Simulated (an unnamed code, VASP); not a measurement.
# Cross-check of BAs between VASP and the unnamed code

Wanted: the spread between two codes on one cell, functional and k mesh. The cell is taken from a series of runs on this material, whose earlier steps may have relaxed, scaled, displaced or heated it; both programs get it as it stands.

Main program and level: unnamed code; plane waves, with VASP 6.6.1 beside it; LDA.

**1. The starting structure**

The structure is cubic, space group F-43m (No. 216). Conventional cell: a = 4.732 Å, b = 4.732 Å, c = 4.732 Å, α = 90.00°, β = 90.00°, γ = 90.00°. Nearest to B lie 4 As at 2.05 Å. As has 4 B at 2.05 Å nearest. Farther neighbours are not listed.

Coordinates:

```
B As
1.0
     0.00000    2.36583    2.36583
     2.36583    0.00000    2.36583
     2.36583    2.36583    0.00000
B As
1 1
Direct
  0.00000 0.00000 0.00000
  0.75000 0.75000 0.75000
```

**2. VASP: zone-centre phonons, LDA**

Second derivatives magnify differences that forces hide, and they need a tight electronic threshold.

Lines of VASP's logs that name or quote its potential files are left out.

Input file INCAR:

```
SYSTEM = BAs
PREC = Accurate
ENCUT = 500
EDIFF = 1E-08
NELM = 120
ISMEAR = 0
SIGMA = 0.01
LREAL = .FALSE.
ALGO = Normal
GGA = CA
NBANDS = 10
LORBIT = 11
LWAVE = .FALSE.
LCHARG = .FALSE.
ISIF = 2
IBRION = 8
LEPSILON = .TRUE.
LASPH = .TRUE.
GGA_COMPAT = .FALSE.
EFERMI = MIDGAP
KPAR = 2
```

Input file POSCAR:

```
BAs
1.0
    0.0000000000      2.3658309564      2.3658309564
    2.3658309564      0.0000000000      2.3658309564
    2.3658309564      2.3658309564      0.0000000000
B As
1 1
Direct
    0.0000000000      0.0000000000      0.0000000000
    0.7500000000      0.7500000000      0.7500000000
```

Input file KPOINTS:

```
Automatic mesh
0
Gamma
12 12 12
0 0 0
```

The projector-augmented-wave data sets are B and As (LDA family, release 64).

Started as:

```sh
mpirun -np 2 vasp_std
```

Numbers of over 12 decimals in the logs are rounded to 6 here.

What it wrote:

```text
[banner, memory and clock lines left out]
running    2 mpi-ranks, on    1 nodes
 distrk:  each k-point on    1 cores,    2 groups
 distr:  one band on    1 cores,    1 groups

 POSCAR found type information on POSCAR B As
 POSCAR found :  2 types and       2 ions
 LDA part: xc-table for (Slater(with rela. corr.)+CA(PZ))
 , standard interpolation
 POSCAR, INCAR and KPOINTS ok, starting setup
 FFT: planning ... GRIDC
 FFT: planning ... GRID_SOFT
 FFT: planning ... GRID
 WAVECAR not read
 entering main loop
       N       E                     dE             d eps       ncg     rms          rms(c)
DAV:   1     0.100750711048E+02    0.10075E+02   -0.38193E+03  1440   0.686E+02
DAV:   2    -0.130898850050E+02   -0.23165E+02   -0.22131E+02  1960   0.105E+02
DAV:   3    -0.137090284505E+02   -0.61914E+00   -0.61814E+00  1722   0.173E+01
DAV:   4    -0.137106254954E+02   -0.15970E-02   -0.15969E-02  1746   0.986E-01
DAV:   5    -0.137106282201E+02   -0.27247E-05   -0.27247E-05  1686   0.412E-02    0.523E+00
DAV:   6    -0.130267867992E+02    0.68384E+00   -0.18492E+00  1556   0.598E+00    0.247E+00
DAV:   7    -0.129395098406E+02    0.87277E-01   -0.21877E-01  1732   0.250E+00    0.903E-01
DAV:   8    -0.129259404943E+02    0.13569E-01   -0.25276E-02  1584   0.888E-01    0.104E-01
DAV:   9    -0.129259643537E+02   -0.23859E-04   -0.72942E-04  1648   0.182E-01    0.594E-02
DAV:  10    -0.129259704472E+02   -0.60935E-05   -0.85258E-05  1570   0.555E-02    0.142E-02
DAV:  11    -0.129259718714E+02   -0.14242E-05   -0.16550E-06  1720   0.942E-03    0.132E-02
DAV:  12    -0.129259717081E+02    0.16328E-06   -0.79795E-07  1600   0.397E-03    0.294E-03
DAV:  13    -0.129259717105E+02   -0.23830E-08   -0.30022E-08  1664   0.126E-03
   1 F= -.12925972E+02 E0= -.12925972E+02  d E =0.000000E+00
 Linear response reoptimize wavefunctions to high precision
DAV:   1    -0.129259717097E+02    0.78791E-09   -0.57879E-09  1604   0.353E-04
DAV:   2    -0.129259717097E+02   -0.31264E-10   -0.12930E-10   906   0.953E-05
 Linear response G [H, r] |phi>, progress :
  Direction:   1
       N       E                     dE             d eps       ncg     rms
RMM:   1    -0.477404751402E+02   -0.47740E+02   -0.63768E+01  3640   0.456E+01
RMM:   2    -0.365681248230E+02    0.11172E+02   -0.27802E+00  2387   0.111E+01
RMM:   3    -0.365806383537E+02   -0.12514E-01    0.10266E-03  2497   0.887E-01
RMM:   4    -0.365828356872E+02   -0.21973E-02    0.20340E-03  2558   0.958E-02
RMM:   5    -0.365830600712E+02   -0.22438E-03    0.35362E-05  2561   0.115E-02
RMM:   6    -0.365830834009E+02   -0.23330E-04   -0.19397E-04  2571   0.240E-03
RMM:   7    -0.365830857664E+02   -0.23656E-05   -0.21774E-04  2378   0.120E-03
RMM:   8    -0.365830859761E+02   -0.20967E-06   -0.22004E-04  2173   0.106E-03
RMM:   9    -0.365830840700E+02    0.19061E-05   -0.20180E-04  2029   0.104E-03
RMM:  10    -0.365830863079E+02   -0.22379E-05   -0.20190E-04  1865   0.104E-03
RMM:  11    -0.365830697327E+02    0.16575E-04   -0.20578E-04  1725   0.104E-03
 Linear response G [H, r] |phi>, progress :
  Direction:   2
       N       E                     dE             d eps       ncg     rms
RMM:   1    -0.463022446139E+02   -0.46302E+02   -0.82126E+01  3636   0.434E+01
RMM:   2    -0.380848253986E+02    0.82174E+01   -0.17488E+00  2354   0.949E+00
RMM:   3    -0.381096165924E+02   -0.24791E-01    0.11514E-02  2514   0.716E-01
RMM:   4    -0.381119548644E+02   -0.23383E-02    0.22499E-03  2555   0.768E-02
RMM:   5    -0.381121727213E+02   -0.21786E-03    0.24765E-04  2583   0.937E-03
RMM:   6    -0.381121955100E+02   -0.22789E-04    0.22576E-05  2570   0.198E-03
RMM:   7    -0.381121978188E+02   -0.23088E-05   -0.86369E-07  2343   0.985E-04
RMM:   8    -0.381121980730E+02   -0.25417E-06   -0.33639E-06  2181   0.871E-04
RMM:   9    -0.381121981417E+02   -0.68708E-07   -0.41647E-06  2084   0.860E-04
RMM:  10    -0.381121980711E+02    0.70658E-07   -0.30859E-06  1944   0.860E-04
RMM:  11    -0.381121981701E+02   -0.98988E-07    0.27935E-06  1774   0.861E-04
 Linear response G [H, r] |phi>, progress :
  Direction:   3
       N       E                     dE             d eps       ncg     rms
RMM:   1    -0.254658942408E+02   -0.25466E+02    0.11693E+02  3442   0.428E+01
RMM:   2    -0.223649536740E+02    0.31009E+01   -0.23839E+00  2342   0.980E+00
RMM:   3    -0.223593216931E+02    0.56320E-02   -0.29787E-02  2496   0.891E-01
RMM:   4    -0.223590431240E+02    0.27857E-03   -0.36038E-04  2569   0.993E-02
RMM:   5    -0.223590360587E+02    0.70653E-05   -0.12629E-05  2534   0.125E-02
RMM:   6    -0.223590355051E+02    0.55361E-06   -0.11175E-06  2550   0.220E-03
RMM:   7    -0.223590354421E+02    0.62937E-07   -0.45060E-07  2318   0.880E-04
RMM:   8    -0.223590354177E+02    0.24438E-07    0.66403E-07  2102   0.712E-04
RMM:   9    -0.223590354572E+02   -0.39445E-07   -0.32319E-07  1914   0.697E-04
RMM:  10    -0.223590354526E+02    0.46005E-08   -0.20988E-07  1749   0.697E-04
RMM:  11    -0.223590354584E+02   -0.58096E-08   -0.54923E-06  1602   0.697E-04
 Linear response to external field (no local field effect), progress :
  Direction:   1
       N       E                     dE             d eps       ncg     rms          rms(c)
RMM:   1    -0.808125954300E+00   -0.80813E+00   -0.37050E+00  3274   0.329E+00
[...]
dielectric tensor                  component  3 :     1.283    -1.699     5.508
 Linear response to external field, progress :
  Direction:   1
       N       E                     dE             d eps       ncg     rms          rms(c)
RMM:   1    -0.649369336329E+00   -0.64937E+00   -0.29324E+00 12639   0.296E+00
RMM:   2    -0.664031401664E+00   -0.14662E-01   -0.67483E-03  9271   0.402E-01    0.124E+00
RMM:   3    -0.648961001151E+00    0.15070E-01   -0.62006E-03  9462   0.453E-01    0.709E-01
RMM:   4    -0.669584004579E+00   -0.20623E-01   -0.80560E-03  9309   0.532E-01    0.729E-02
RMM:   5    -0.672791594289E+00   -0.32076E-02   -0.13044E-04  9594   0.723E-02    0.844E-03
RMM:   6    -0.672901335611E+00   -0.10974E-03   -0.81933E-07  9743   0.652E-03    0.448E-03
RMM:   7    -0.672960549643E+00   -0.59214E-04   -0.10790E-07  9780   0.285E-03    0.280E-04
RMM:   8    -0.672968454417E+00   -0.79048E-05    0.17681E-08  9509   0.227E-04    0.106E-04
RMM:   9    -0.672965674284E+00    0.27801E-05    0.20209E-08  8951   0.113E-04    0.223E-05
RMM:  10    -0.672965792713E+00   -0.11843E-06    0.21829E-08  5786   0.414E-05    0.378E-06
 change of polarisation eV/A/(eV/A) component  1 :     1.266     0.328     0.203
 dielectric tensor                  component  1 :     9.649     2.240     1.390
 Linear response to external field, progress :
  Direction:   2
       N       E                     dE             d eps       ncg     rms          rms(c)
RMM:   1    -0.649368530984E+00   -0.64937E+00   -0.29324E+00 12639   0.296E+00
RMM:   2    -0.664032129705E+00   -0.14664E-01   -0.67105E-03  9267   0.402E-01    0.124E+00
RMM:   3    -0.648961245438E+00    0.15071E-01   -0.61921E-03  9459   0.452E-01    0.709E-01
RMM:   4    -0.669584839426E+00   -0.20624E-01   -0.80480E-03  9310   0.532E-01    0.729E-02
RMM:   5    -0.672791661936E+00   -0.32068E-02   -0.13055E-04  9596   0.723E-02    0.844E-03
RMM:   6    -0.672901693070E+00   -0.11003E-03   -0.82506E-07  9739   0.652E-03    0.449E-03
RMM:   7    -0.672960903743E+00   -0.59211E-04   -0.11791E-07  9778   0.285E-03    0.280E-04
RMM:   8    -0.672968773298E+00   -0.78696E-05    0.63146E-11  9513   0.224E-04    0.106E-04
RMM:   9    -0.672966005386E+00    0.27679E-05   -0.80145E-10  8939   0.111E-04    0.227E-05
RMM:  10    -0.672966144196E+00   -0.13881E-06    0.10663E-09  5759   0.384E-05    0.485E-06
 change of polarisation eV/A/(eV/A) component  2 :     0.270     1.266     0.203
 dielectric tensor                  component  2 :     1.845     9.649     1.385
 Linear response to external field, progress :
  Direction:   3
       N       E                     dE             d eps       ncg     rms          rms(c)
RMM:   1    -0.649381122353E+00   -0.64938E+00   -0.29325E+00 12637   0.296E+00
RMM:   2    -0.664031246693E+00   -0.14650E-01   -0.67443E-03  9271   0.402E-01    0.124E+00
RMM:   3    -0.648960826576E+00    0.15070E-01   -0.62027E-03  9460   0.453E-01    0.709E-01
RMM:   4    -0.669583851559E+00   -0.20623E-01   -0.80577E-03  9309   0.532E-01    0.729E-02
RMM:   5    -0.672791751835E+00   -0.32079E-02   -0.13051E-04  9596   0.723E-02    0.844E-03
RMM:   6    -0.672901463028E+00   -0.10971E-03   -0.81126E-07  9743   0.652E-03    0.448E-03
RMM:   7    -0.672960684210E+00   -0.59221E-04   -0.10507E-07  9761   0.285E-03    0.280E-04
RMM:   8    -0.672968574179E+00   -0.78900E-05    0.16993E-08  9533   0.226E-04    0.106E-04
RMM:   9    -0.672965799105E+00    0.27751E-05    0.17190E-08  8902   0.113E-04    0.225E-05
RMM:  10    -0.672965931177E+00   -0.13207E-06   -0.13096E-09  5781   0.409E-05    0.456E-06
 change of polarisation eV/A/(eV/A) component  3 :     0.223     0.309     1.266
 dielectric tensor                  component  3 :     1.521     2.111     9.649
 Linear response DOF=           2
 Linear response progress:
  Degree of freedom:   1/  2
       N       E                     dE             d eps       ncg     rms          rms(c)
RMM:   1    -0.440312446646E-01   -0.44031E-01    0.25191E-04 13249   0.109E+00
RMM:   2    -0.410552476165E-01    0.29760E-02   -0.94093E-04  8799   0.216E-01    0.103E-01
RMM:   3    -0.411007908693E-01   -0.45543E-04   -0.72298E-05  9243   0.698E-02    0.538E-02
RMM:   4    -0.413945752709E-01   -0.29378E-03   -0.84755E-05  9039   0.646E-02    0.750E-03
RMM:   5    -0.413779568671E-01    0.16618E-04    0.49485E-06  9590   0.701E-03    0.726E-04
RMM:   6    -0.413763709687E-01    0.15859E-05    0.72011E-07  9564   0.569E-04    0.273E-04
RMM:   7    -0.413756941172E-01    0.67685E-06    0.44704E-07  9765   0.267E-04    0.485E-05
RMM:   8    -0.413757983526E-01   -0.10424E-06    0.32743E-07  9845   0.681E-05    0.136E-05
RMM:   9    -0.413757583228E-01    0.40030E-07    0.31884E-07 10272   0.490E-05    0.171E-06
RMM:  10    -0.413757546601E-01    0.36627E-08    0.36648E-07  9278   0.401E-05    0.419E-07
RMM:  11    -0.413757494941E-01    0.51660E-08    0.42503E-07  7133   0.393E-05    0.720E-08
 first order change of Fermi-energy   0.23963E+01
 force on displaced ion       1 direction 1 : -17.271   0.000   0.000
 Born effective charge ion    1 direction 1 :  -0.584   0.000   0.000
 Linear response progress:
  Degree of freedom:   2/  2
       N       E                     dE             d eps       ncg     rms          rms(c)
RMM:   1    -0.400547767534E-01   -0.40055E-01    0.28939E-02 13409   0.115E+00
RMM:   2    -0.377876113683E-01    0.22672E-02   -0.13550E-03  8921   0.215E-01    0.977E-02
RMM:   3    -0.376405183501E-01    0.14709E-03   -0.98137E-05  9540   0.267E-02    0.572E-02
RMM:   4    -0.376729888960E-01   -0.32471E-04   -0.10316E-04  9358   0.299E-02    0.316E-03
RMM:   5    -0.376600223843E-01    0.12967E-04   -0.75215E-06  9791   0.253E-03    0.857E-04
RMM:   6    -0.376559260904E-01    0.40963E-05   -0.88467E-07  9735   0.487E-04    0.133E-04
RMM:   7    -0.376553756754E-01    0.55041E-06   -0.94649E-07 10081   0.117E-04    0.474E-05
RMM:   8    -0.376553287038E-01    0.46972E-07   -0.10985E-06  9634   0.689E-05    0.137E-05
RMM:   9    -0.376553964231E-01   -0.67719E-07   -0.14006E-06 10288   0.573E-05    0.583E-07
RMM:  10    -0.376553850956E-01    0.11327E-07   -0.12144E-06  7735   0.532E-05    0.308E-07
RMM:  11    -0.376554204063E-01   -0.35311E-07   -0.16010E-06  6495   0.532E-05    0.978E-08
 first order change of Fermi-energy  -0.23961E+01
 force on displaced ion       2 direction 1 : -17.271   0.000   0.000
 Born effective charge ion    2 direction 1 :   0.578   0.000   0.000
 Born effective charges drift removed
 Linear response finished
```

OUTCAR, selected parts (step 2):

```text
ion  position               nearest neighbor table
   1  0.000  0.000  0.000-   2 2.05   2 2.05   2 2.05   2 2.05
   2  0.750  0.750  0.750-   1 2.05   1 2.05   1 2.05   1 2.05

  LATTYP: Found a face centered cubic cell.
 ALAT       =     4.7316619128

 Subroutine GETGRP returns: Found 24 space group operations
 (whereof 24 operations were pure point group operations)

The static configuration has the point symmetry T_d .

 Found     72 irreducible k-points:

   k-points           NKPTS =     72   k-points in BZ     NKDIM =     72   number of bands    NBANDS=     10

   dimension x,y,z NGX =    24 NGY =   24 NGZ =   24
   dimension x,y,z NGXF=    48 NGYF=   48 NGZF=   48

   ENCUT  =  500.0 eV  36.75 Ry    6.06 a.u.   6.10  6.10  6.10*2*pi/ulx,y,z

   NELECT =       8.0000    total number of electrons

 k-points in reciprocal lattice and weights: Automatic mesh
   0.00000000  0.00000000  0.00000000       0.001
   0.08333333  0.00000000  0.00000000       0.005
   0.16666667  0.00000000  0.00000000       0.005
   0.25000000  0.00000000  0.00000000       0.005
   0.33333333  0.00000000  0.00000000       0.005
   0.41666667  0.00000000  0.00000000       0.005
   0.50000000  0.00000000  0.00000000       0.002
   0.08333333  0.08333333  0.00000000       0.003
   0.16666667  0.08333333  0.00000000       0.014
[...]
-0.33333333  0.50000000  0.16666667       0.007
  -0.25000000  0.50000000  0.25000000       0.003

 average (electrostatic) potential at core
       1 -31.5855       2 -51.6961

  Total        0.1670892      0.1670892      0.1670892      0.0000000      0.0000000      0.0000000
  in kB       10.1082918     10.1082918     10.1082918      0.0000000      0.0000000      0.0000000
  external PRESSURE =      10.1082918 kB  Pullay stress =       0.0000000 kB

  energy-cutoff  :      500.00
  volume of cell :       26.48
      direct lattice vectors                 reciprocal lattice vectors
     0.000000000  2.365830956  2.365830956    -0.211342234  0.211342234  0.211342234
     2.365830956  0.000000000  2.365830956     0.211342234 -0.211342234  0.211342234
     2.365830956  2.365830956  0.000000000     0.211342234  0.211342234 -0.211342234

 POSITION                                       TOTAL-FORCE (eV/Angst)
 -----------------------------------------------------------------------------------
      0.00000      0.00000      0.00000        -0.000000      0.000000      0.000000
      3.54875      3.54875      3.54875         0.000000     -0.000000     -0.000000
 -----------------------------------------------------------------------------------
    total drift:                               -0.000000     -0.000000     -0.000000

 MACROSCOPIC STATIC DIELECTRIC TENSOR (including local field effects in DFT)
 ------------------------------------------------------
           9.649236     0.000000    -0.000000
           0.000000     9.649236    -0.000000
           0.000000    -0.000000     9.649236
 ------------------------------------------------------

 PIEZOELECTRIC TENSOR (including local field effects)  for field in x, y, z        (C/m^2)
          XX          YY          ZZ          XY          YZ          ZX
  --------------------------------------------------------------------------------
  x     0.00000    -0.00000     0.00000     0.00000    -0.12248     0.00000
  y     0.00000    -0.00000     0.00000     0.00000     0.00000    -0.12248
  z     0.00000     0.00000     0.00000    -0.12248     0.00000     0.00000

 BORN EFFECTIVE CHARGES (including local field effects) (in |e|, cummulative output)
 ---------------------------------------------------------------------------------
 ion    1
    1    -0.57880    -0.00000    -0.00000
    2     0.00000    -0.57880     0.00000
    3     0.00000     0.00000    -0.57880
 ion    2
    1     0.57880     0.00000     0.00000
    2    -0.00000     0.57880     0.00000
    3     0.00000    -0.00000     0.57880

 Eigenvectors and eigenvalues of the dynamical matrix
 ----------------------------------------------------

   1 f  =   21.137086 THz   132.808229 2PiTHz  705.057302 cm-1    87.415925 meV
             X         Y         Z           dx          dy          dz
      0.000000  0.000000  0.000000     0.934827   -0.000000    0.000000
      3.548746  3.548746  3.548746    -0.355104    0.000000    0.000000

   2 f  =   21.137086 THz   132.808229 2PiTHz  705.057302 cm-1    87.415925 meV
             X         Y         Z           dx          dy          dz
      0.000000  0.000000  0.000000     0.000000    0.934827   -0.000000
      3.548746  3.548746  3.548746     0.000000   -0.355104    0.000000

   3 f  =   21.137086 THz   132.808229 2PiTHz  705.057302 cm-1    87.415925 meV
             X         Y         Z           dx          dy          dz
      0.000000  0.000000  0.000000     0.000000    0.000000    0.934827
      3.548746  3.548746  3.548746    -0.000000    0.000000   -0.355104

   4 f/i=    0.000053 THz     0.000331 2PiTHz    0.001755 cm-1     0.000218 meV
             X         Y         Z           dx          dy          dz
      0.000000  0.000000  0.000000     0.351369   -0.051373    0.000277
      3.548746  3.548746  3.548746     0.924992   -0.135242    0.000730

   5 f/i=    0.000053 THz     0.000331 2PiTHz    0.001755 cm-1     0.000218 meV
             X         Y         Z           dx          dy          dz
      0.000000  0.000000  0.000000     0.051373    0.351348   -0.003827
      3.548746  3.548746  3.548746     0.135242    0.924937   -0.010075

   6 f/i=    0.000053 THz     0.000331 2PiTHz    0.001755 cm-1     0.000218 meV
             X         Y         Z           dx          dy          dz
      0.000000  0.000000  0.000000     0.000279    0.003827    0.355084
      3.548746  3.548746  3.548746     0.000735    0.010074    0.934772

 MACROSCOPIC STATIC DIELECTRIC TENSOR IONIC CONTRIBUTION
 ------------------------------------------------------
           0.132535    -0.000000    -0.000000
          -0.000000     0.132535    -0.000000
          -0.000000    -0.000000     0.132535
 ------------------------------------------------------

 ELASTIC MODULI CONTR FROM IONIC RELAXATION (kBar)
 Direction    XX          YY          ZZ          XY          YZ          ZX
 --------------------------------------------------------------------------------
 XX          -0.0000     -0.0000      0.0000      0.0000     -0.0000     -0.0000
 YY          -0.0000     -0.0000     -0.0000      0.0000      0.0000     -0.0000
 ZZ           0.0000     -0.0000     -0.0000     -0.0000      0.0000     -0.0000
 XY           0.0000      0.0000     -0.0000   -212.8520     -0.0000     -0.0000
 YZ          -0.0000      0.0000      0.0000     -0.0000   -212.8520      0.0000
 ZX          -0.0000     -0.0000     -0.0000     -0.0000      0.0000   -212.8520
 --------------------------------------------------------------------------------

 PIEZOELECTRIC TENSOR IONIC CONTR  for field in x, y, z        (C/m^2)
          XX          YY          ZZ          XY          YZ          ZX
  --------------------------------------------------------------------------------
  x     0.00000    -0.00000    -0.00000     0.00000     0.15804    -0.00000
  y     0.00000     0.00000     0.00000     0.00000    -0.00000     0.15804
  z    -0.00000    -0.00000     0.00000     0.15804    -0.00000    -0.00000
```

The gap is read on the k-mesh alone, so it is an upper bound where the band edges lie off the mesh. Energies printed during the response cycles are not total energies of the cell.

(Part 1 of 2 ends here.)

[Lines on the potential files, build, host, timing and source positions are cut from VASP's logs without a mark.]

[Logs are printed without paths, hosts, clocks, repeated set-up lines and the standing remarks that a program may print on its own settings, such as how far it seeks lower states.]

[Hosts, paths, dates, database ids (printed as entryN), source tags and the programs' standing remarks are cut or masked in the printed files.]

[VASP runs that did not converge can be left out without a line of their own.]
